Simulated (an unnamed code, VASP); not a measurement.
# HgC2S2N2 in two plane-wave programs, part 2 of 2

One calculation is typed for both programs; each brings its own data sets. How far apart do they land? The cell is taken from a series of runs on this material, whose earlier steps may have relaxed, scaled, displaced or heated it; both programs get it as it stands.

VASP 6.6.1 and the unnamed code.

So far. Step 2 (VASP: single point, PBE0): The run ends at a pressure of -0.97 GPa, with forces up to 1.2 eV/Å.

## Step 3: unnamed code: single point, PBE0

Level of this step: the unnamed code beside VASP: Kohn-Sham DFT, plane waves, PBE0 (unnamed code).

The unnamed code runs on its PAW soft_1 files.

The same cell, functional and mesh now go to the unnamed code, which takes its cutoff from its data sets.

input.yaml

```yaml
crystal:
  lattice:
    - [5.439, -2.021, 0.0]
    - [5.439, 2.021, 0.0]
    - [-0.5921680587, 0.0, 6.4076955288]
  atoms:
    - { symbol: Hg, position: [0.0, 0.0, 0.0] }
    - { symbol: C, position: [0.2661513025, 0.2661513025, 0.2233405963] }
    - { symbol: C, position: [0.7338486975, 0.7338486975, 0.7766594037] }
    - { symbol: S, position: [0.1320101513, 0.1320101513, 0.3259806969] }
    - { symbol: S, position: [0.8679898487, 0.8679898487, 0.6740193031] }
    - { symbol: "N", position: [0.3633996325, 0.3633996325, 0.1569129335] }
    - { symbol: "N", position: [0.6366003675, 0.6366003675, 0.8430870665] }
kpoints:
  mp_grid: { grid: [4, 4, 2] }
  band_path:
    path:
      - [0.0, 0.0, 0.0]
      - [-0.28481191, 0.28481191, 0.0]
      - [-0.71518809, -0.28481191, 0.0]
      - [-0.5, -0.5, 0.0]
      - [-0.5, -0.5, 0.5]
      - [-0.72060342, -0.27939658, 0.5]
      - [-0.27939658, 0.27939658, 0.5]
      - [0.0, 0.0, 0.5]
    npoints: 1
hamiltonian:
  xc: pbe0
  pseudopotentials: { kind: paw, paw: { folder: soft_1 } }
scf:
  occupations: { method: fixed }
  n_extra_bands: 6
output:
  eigenvalues: true
  write_density: true
  write_potential: true
  elf: true
  volumetric_format: npy
```

Command:

```console
> dft run input.yaml --threads 3 --pin off --max-ram 92160MiB --backend cuda --events-out ev --progress --plain --runs-dir out --devices 1 --max-vram 13GiB
```

Numbers of over 12 decimals in the logs are rounded to 6 here.

What it wrote:

```text
scf.n_extra_bands = 6 over 25 filled bands (N_el = 50.0): the run solves 31 bands
GPUs: using 1 of 1 available (devices: 1).
Engine: dft, x86_64-unknown-linux-gnu
Pseudopotentials: kind: paw
Pseudopotential: Hg, paw, valence charge 20, recommended cutoff 420 eV (normal), soft_1/Hg.paw
Pseudopotential: C, paw, valence charge 4, recommended cutoff 420 eV (normal), soft_1/C.paw
Pseudopotential: S, paw, valence charge 6, recommended cutoff 420 eV (normal), soft_1/S.paw
Pseudopotential: N, paw, valence charge 5, recommended cutoff 420 eV (normal), soft_1/N.paw
Functional definition: PBE0
  parameter a = 0.25
  parameter kappa = 0.804
  parameter beta = 0.066725
  exchange = (1 - a)*pbe_x(kappa = kappa, mu = beta*pi^2/3) + a*exact_x
  correlation = pbe_c(beta = beta)
davidson cushion auto → on  (no smearing: the cushion is to keep the highest requested band from converging to the state above it; pin scf.eigensolver.cushion to override)
device memory: the entry about to start is reckoned to put 1.3 GiB on a device that reports 33.5 GiB free (of which the cap on the GPU budget leaves the run 13.0 GiB)
GPU FFT provider: cuFFT
GPU libraries: cuBLAS 13.8.2, cuFFT 12.4.0, cuSOLVER 12.3.4
Crystal: 7 atoms, lattice volume = 140.870 Å³
Basis set: ecut = 420 eV, 2761 PW (Γ)
Bands: 31, of which v1, the nominal top of the filled ones, is band 25 counted from 1 (24 counted from 0)
Symmetry: 4 space group operations
Space group: C2/m (ITA 12), of the structure as read, at distance tolerance 5.2e-5 Å
k-points: 14 of 32
Non-local potential: Hg, projectors of the file, l = 0: 3, l = 1: 2, l = 2: 2, l = 3: 1
Non-local potential: C, projectors of the file, l = 0: 2, l = 1: 2, l = 2: 1
Non-local potential: S, projectors of the file, l = 0: 2, l = 1: 2, l = 2: 1
Non-local potential: N, projectors of the file, l = 0: 2, l = 1: 2, l = 2: 1
PAW form: soft (Blöchl's): semilocal exchange-correlation on the pseudo side does not see the compensation charge
PAW frozen core: Hg, regenerated for the run's functional, and the local potential with it (the file was generated under x = pbe(κ = 0.804, μ = 0.219515), c = pbe(β = 0.066725))
PAW frozen core: C, regenerated for the run's functional, and the local potential with it (the file was generated under x = pbe(κ = 0.804, μ = 0.219515), c = pbe(β = 0.066725))
PAW frozen core: S, regenerated for the run's functional, and the local potential with it (the file was generated under x = pbe(κ = 0.804, μ = 0.219515), c = pbe(β = 0.066725))
PAW frozen core: N, regenerated for the run's functional, and the local potential with it (the file was generated under x = pbe(κ = 0.804, μ = 0.219515), c = pbe(β = 0.066725))
PAW one-centre angular grid: Hg, 590 points (default); XC on 64 Gauss nodes
PAW one-centre angular grid: C, 110 points (default); XC on 64 Gauss nodes
PAW one-centre angular grid: S, 110 points (default); XC on 64 Gauss nodes
PAW one-centre angular grid: N, 110 points (default); XC on 64 Gauss nodes
Initial density: superposition of atomic densities (chi_scale 0.1, normalization cell, long waves kept (reshape's long-wave potential 0.21 eV rms))
Initial wavefunctions: pseudopotential atomic-orbital guess
GPU buffer pool allocated for 72000 grid points (all kernels)
GPU transforms: local potential and band sums: pruned to the plane-wave sphere, on 40×40×45
Functional: x = pbe(κ = 0.804, μ = 0.219515), c = pbe(β = 0.066725), warm-up for x = 0.75 pbe(κ = 0.804, μ = 0.219515) + 0.25 exact, c = pbe(β = 0.066725)
SCF iter   1: F=—  HF=-16889.472240 eV  |F-HF|=—  |Δ(HF+E_count)|=         —  Δρ=7.37e-2  dr2=7.08e0  ethr=1.00e-1  ⟨swp⟩=4.3  Hψ=1430  notcnv=0
preconditioner: auto → none  [insulator: Δε(μ)=2.070 eV  Ē_g=11.420 eV  n_scr=24 (ndim 8)  ℏωp=20.3 eV  f_vac=0.054]
SCF iter   2: F=—  HF=-16888.118527 eV  |F-HF|=—  |Δ(HF+E_count)|=    1.35e0  Δρ=4.85e-2  dr2=3.93e0  ethr=1.42e-2  ⟨swp⟩=4.2  Hψ=1286  notcnv=0  defer=1
SCF iter   3: F=—  HF=-16887.488481 eV  |F-HF|=—  |Δ(HF+E_count)|=   6.30e-1  Δρ=2.37e-2  dr2=9.05e-1  ethr=7.85e-3  ⟨swp⟩=3.0  Hψ=1092  notcnv=0
SCF iter   4: F=—  HF=-16887.335818 eV  |F-HF|=—  |Δ(HF+E_count)|=   1.53e-1  Δρ=9.55e-3  dr2=9.84e-2  ethr=1.81e-3  ⟨swp⟩=3.0  Hψ=1010  notcnv=0
iter 5 solved again at ethr=1.15e-5 eV; its pass at ethr=1.97e-4 eV (dr2=5.74e-3 eV) is discarded
SCF iter   5: F=—  HF=-16887.317057 eV  |F-HF|=—  |Δ(HF+E_count)|=   1.88e-2  Δρ=3.15e-3  dr2=5.67e-3  ethr=1.15e-5  ⟨swp⟩=3.0  Hψ=2075  notcnv=0
SCF iter   6: F=-16887.317381 eV  HF=-16887.317330 eV  |F-HF|=5.08e-5  |Δ(HF+E_count)|=   2.73e-4  Δρ=6.76e-4  dr2=2.84e-4  ethr=1.13e-5  ⟨swp⟩=2.0  Hψ=966  notcnv=0
SCF 1 stopped early in 6 iterations: F = -16887.317381 eV  dr2 = 2.84e-4
  greatest PAW one-centre occupation: 1.000 electrons in one spin orbital (limit 2), on the Hg atom at site 0 (counted from 0), in its partial waves of l = 0
device memory: the entry about to start is reckoned to put 1.8 GiB (of the 1.9 GiB reckoned in all, the device holds 0.1 GiB already) on a device that reports 33.4 GiB free (of which the cap on the GPU budget leaves the run 12.9 GiB)
GPU FFT provider: cuFFT
GPU libraries: cuBLAS 13.8.2, cuFFT 12.4.0, cuSOLVER 12.3.4
Initial density: handed on by an earlier stage of this run
Initial wavefunctions: those handed on with the density
GPU buffer pool allocated for 72000 grid points (all kernels)
GPU transforms: local potential and band sums: pruned to the plane-wave sphere, on 40×40×45
Functional: x = 0.75 pbe(κ = 0.804, μ = 0.219515) + 0.25 exact, c = pbe(β = 0.066725)
Exchange kernel: α = 0.2500, full range, Wigner–Seitz truncation, v(0) = 9162.3252 eV·Å³, q-mesh 4×4×2, nearest image of the exchange supercell L = 12.87 Å, pair-density grid 27×27×30, without the augmentation charges, whose exchange is taken in its separable form by FFT convolution over the k-point mesh (sized by the pseudopotential files, 27×40×45 at the most), smooth part of the exact exchange by density-matrix convolution in up to 3.23 GiB of GPU memory as planned if the GPU has room (build and FFT work areas not counted)
Frozen-core exchange: fock
SCF iter   1: F=—  HF=-16888.726714 eV  |F-HF|=—  |Δ(HF+E_count)|=         —  Δρ=7.73e-3  dr2=5.96e-2  ethr=5.68e-6  ⟨swp⟩=7.8  Hψ=2235  notcnv=0
preconditioner: auto → none  [insulator: Δε(μ)=4.050 eV  Ē_g=13.744 eV  n_scr=24 (ndim 8)  ℏωp=20.3 eV  f_vac=0.117]
SCF iter   2: F=—  HF=-16888.707707 eV  |F-HF|=—  |Δ(HF+E_count)|=   1.90e-2  Δρ=2.18e-3  dr2=7.59e-3  ethr=5.68e-6  ⟨swp⟩=4.7  Hψ=1591  notcnv=0
SCF iter   3: F=—  HF=-16888.733766 eV  |F-HF|=—  |Δ(HF+E_count)|=   2.61e-2  Δρ=1.54e-3  dr2=2.52e-3  ethr=5.68e-6  ⟨swp⟩=4.1  Hψ=1428  notcnv=0
SCF iter   4: F=—  HF=-16888.732971 eV  |F-HF|=—  |Δ(HF+E_count)|=   7.95e-4  Δρ=2.91e-4  dr2=1.90e-4  ethr=4.57e-6  ⟨swp⟩=3.0  Hψ=1048  notcnv=0
SCF iter   5: F=—  HF=-16888.733786 eV  |F-HF|=—  |Δ(HF+E_count)|=   8.15e-4  Δρ=2.25e-4  dr2=5.55e-5  ethr=1.31e-7  ⟨swp⟩=4.6  Hψ=1457  notcnv=0
SCF iter   6: F=-16888.733770 eV  HF=-16888.733770 eV  |F-HF|=6.00e-7  |Δ(HF+E_count)|=   1.57e-5  Δρ=3.90e-5  dr2=7.79e-6  ethr=9.77e-8  ⟨swp⟩=3.0  Hψ=1069  notcnv=0
SCF 2 stopped early in 6 iterations: F = -16888.733770 eV  dr2 = 7.79e-6
  greatest PAW one-centre occupation: 1.002 electrons in one spin orbital (limit 2), on the Hg atom at site 0 (counted from 0), in its partial waves of l = 0
hybrid outer 1: dexx = +3.240e-2 eV, tail = 7.30e-5 eV
GPU FFT provider: cuFFT
GPU libraries: cuBLAS 13.8.2, cuFFT 12.4.0, cuSOLVER 12.3.4
GPU buffer pool allocated for 72000 grid points (all kernels)
GPU transforms: local potential and band sums: pruned to the plane-wave sphere, on 40×40×45
Exchange kernel: α = 0.2500, full range, Wigner–Seitz truncation, v(0) = 9162.3252 eV·Å³, q-mesh 4×4×2, nearest image of the exchange supercell L = 12.87 Å, pair-density grid 27×27×30, without the augmentation charges, whose exchange is taken in its separable form by FFT convolution over the k-point mesh (sized by the pseudopotential files, 27×40×45 at the most), smooth part of the exact exchange by density-matrix convolution in up to 3.23 GiB of GPU memory as planned if the GPU has room (build and FFT work areas not counted)
Frozen-core exchange: fock
SCF iter   1: F=—  HF=-16888.733832 eV  |F-HF|=—  |Δ(HF+E_count)|=         —  Δρ=5.81e-5  dr2=2.28e-6  ethr=7.30e-7  ⟨swp⟩=3.6  Hψ=1080  notcnv=0
preconditioner: auto → none  [insulator: Δε(μ)=4.100 eV  Ē_g=13.733 eV  n_scr=24 (ndim 8)  ℏωp=20.3 eV  f_vac=0.120]
SCF iter   2: F=—  HF=-16888.733833 eV  |F-HF|=—  |Δ(HF+E_count)|=   1.15e-6  Δρ=2.49e-5  dr2=4.34e-7  ethr=3.99e-9  ⟨swp⟩=4.9  Hψ=1380  notcnv=0  defer=3
SCF iter   3: F=-16888.733833 eV  HF=-16888.733833 eV  |F-HF|=1.52e-9  |Δ(HF+E_count)|=   7.67e-8  Δρ=9.98e-6  dr2=4.98e-8  ethr=6.64e-10  ⟨swp⟩=2.4  Hψ=976  notcnv=0
SCF 3 converged in 3 iterations: F = -16888.733833 eV  dr2 = 4.98e-8
hybrid outer 2: dexx = +2.157e-6 eV, tail = 1.57e-7 eV, Δε = 2.30e-3 eV (about 1.16e-4 eV left of the loop's levels)
device memory: the entry about to start is reckoned to put 0.8 GiB on a device that reports 31.4 GiB free (of which the cap on the GPU budget leaves the run 13.0 GiB)
NSCF: frozen V_eff on 8 k-points
hybrid SCF converged: 2 outer / 9 inner (+6 warm-up), last move |dexx| = 2.16e-6 eV, tail = 1.57e-7 eV
Stability not checked: this state was not tested for a lower state beside it, because the functional holds exact exchange (a hybrid, or Hartree-Fock), whose exchange loop this test does not read (fock_operator; see scf.lower_state_search)
Free energy (F): -16888.733834 eV
Frozen-core exchange: fock
Harris-Foulkes:  -16888.733834 eV  (|F-HF|=1.52e-9)
Internal energy: -16888.733834 eV  (E = F + TS)
E sigma→0 (E₀):  -16888.733834 eV
Fermi energy:    1.988112 eV
--- Per-component energies (eV) ---
  E_band       = -822.147492
  E_kinetic    = 1204.135948
  E_local      = -5534.135707  (includes V_loc(G=0)·N_el)
  E_nonlocal   = 274.175409
  E_hartree    = 2275.094668
  E_xc         = -456.833685
  E_vxc        = -516.557420  (∫ρ·V_xc dr)
  E_exx        = -164.410402  (= α·E_x^exact, valence–valence)
  E_paw        = -11602.641521  (= ΣΔE_a)
  E_vpaw       = -471.134796  (= ΣTr[D̂ρ^β])
  E_aug_tail   = 0.002203  (compensation charges beyond the density's cutoff)
  E_ewald      = -2882.020586
  E_core_change = -2.100161  (= ΣΔE_core)
  E_smearing   = -0.000000  (= −TS)
  E_closure    = 0.000000  (closes the sum)
  Σ components = -16888.733834   (vs F -16888.733834, Δ=0.00e0)
--- Band table (eV; the first three rows and the last of 14) ---
  k-point 0: bands = [... 21 lower, 0.1136, 0.9068, 1.1686, 1.8398, 6.0878, 8.1270, 8.4034, 9.3328, ... 2 higher]
  k-point 1: bands = [... 21 lower, 0.3314, 0.7976, 1.1626, 1.8529, 7.0403, 8.3650, 8.8749, 9.6082, ... 2 higher]
  k-point 2: bands = [... 21 lower, 0.0327, 0.4685, 1.1267, 1.5539, 6.3709, 8.0377, 8.9046, 9.3981, ... 2 higher]
  k-point 13: bands = [... 21 lower, 0.6654, 0.7609, 1.8518, 1.8543, 6.8154, 8.6877, 8.7757, 9.1747, ... 2 higher]
```

Run time: 16 s. Hardware: 1 × NVIDIA H100 80GB HBM3 (shared by up to 6 runs) with 3 threads of AMD EPYC 7R13 (Zen 3), shared host; peak memory 1.3 GiB.

In the SCF lines HF is the Harris–Foulkes energy and dr2 the Hartree energy of the density residual, in eV; the loop may stop once dr2 is under the threshold and the program's other checks hold. Hψ counts applications of the Hamiltonian.

## Step 4: Side by side

Known differences besides the potentials themselves: exact exchange at q = 0 is treated differently, which shows on coarse meshes; VASP keeps PBE cores, the unnamed code makes them for the functional; fixed occupations in the unnamed code, narrow Gaussian smearing in VASP; the data sets hold 50 valence electrons in the unnamed code (on its PAW soft_1 files) and 42 in VASP; the cutoff is 420 eV in the unnamed code and 520 eV in VASP; VASP takes a coarser grid for exact exchange (PRECFOCK = Fast). Total energies have different zeros and are not compared.

Compared:

```csv
quantity,unnamed code,VASP,difference
gap on the k mesh (eV),4.100,4.134,-0.035
```

A gap on the mesh is an upper bound, since the band edges may lie between its points; neither run holds spin-orbit coupling, which can move the band edges of a compound of Hg.

## Step 5: Summary of results

```
difference in gap on the k mesh (single point, PBE0) : -0.035 eV
```

**Reading.** The difference in gap on the k mesh is -0.035 eV (single point, PBE0), within the 0.08 eV picked in this series as the mark of a large difference. The data sets hold unlike numbers of valence electrons (50 in the unnamed code and 42 in VASP), so part of the differences may come from the potentials. Such differences can come from data sets, numerical settings and the points named under the comparisons, not from the functional's error against experiment.

[Lines on the potential files, build, host, timing and source positions are cut from VASP's logs without a mark.]

[Logs are printed without paths, hosts, clocks, repeated set-up lines and the standing remarks that a program may print on its own settings, such as how far it seeks lower states.]

[Hosts, paths, dates, database ids (printed as entryN), source tags and the programs' standing remarks are cut or masked in the printed files.]

[VASP runs that did not converge can be left out without a line of their own.]
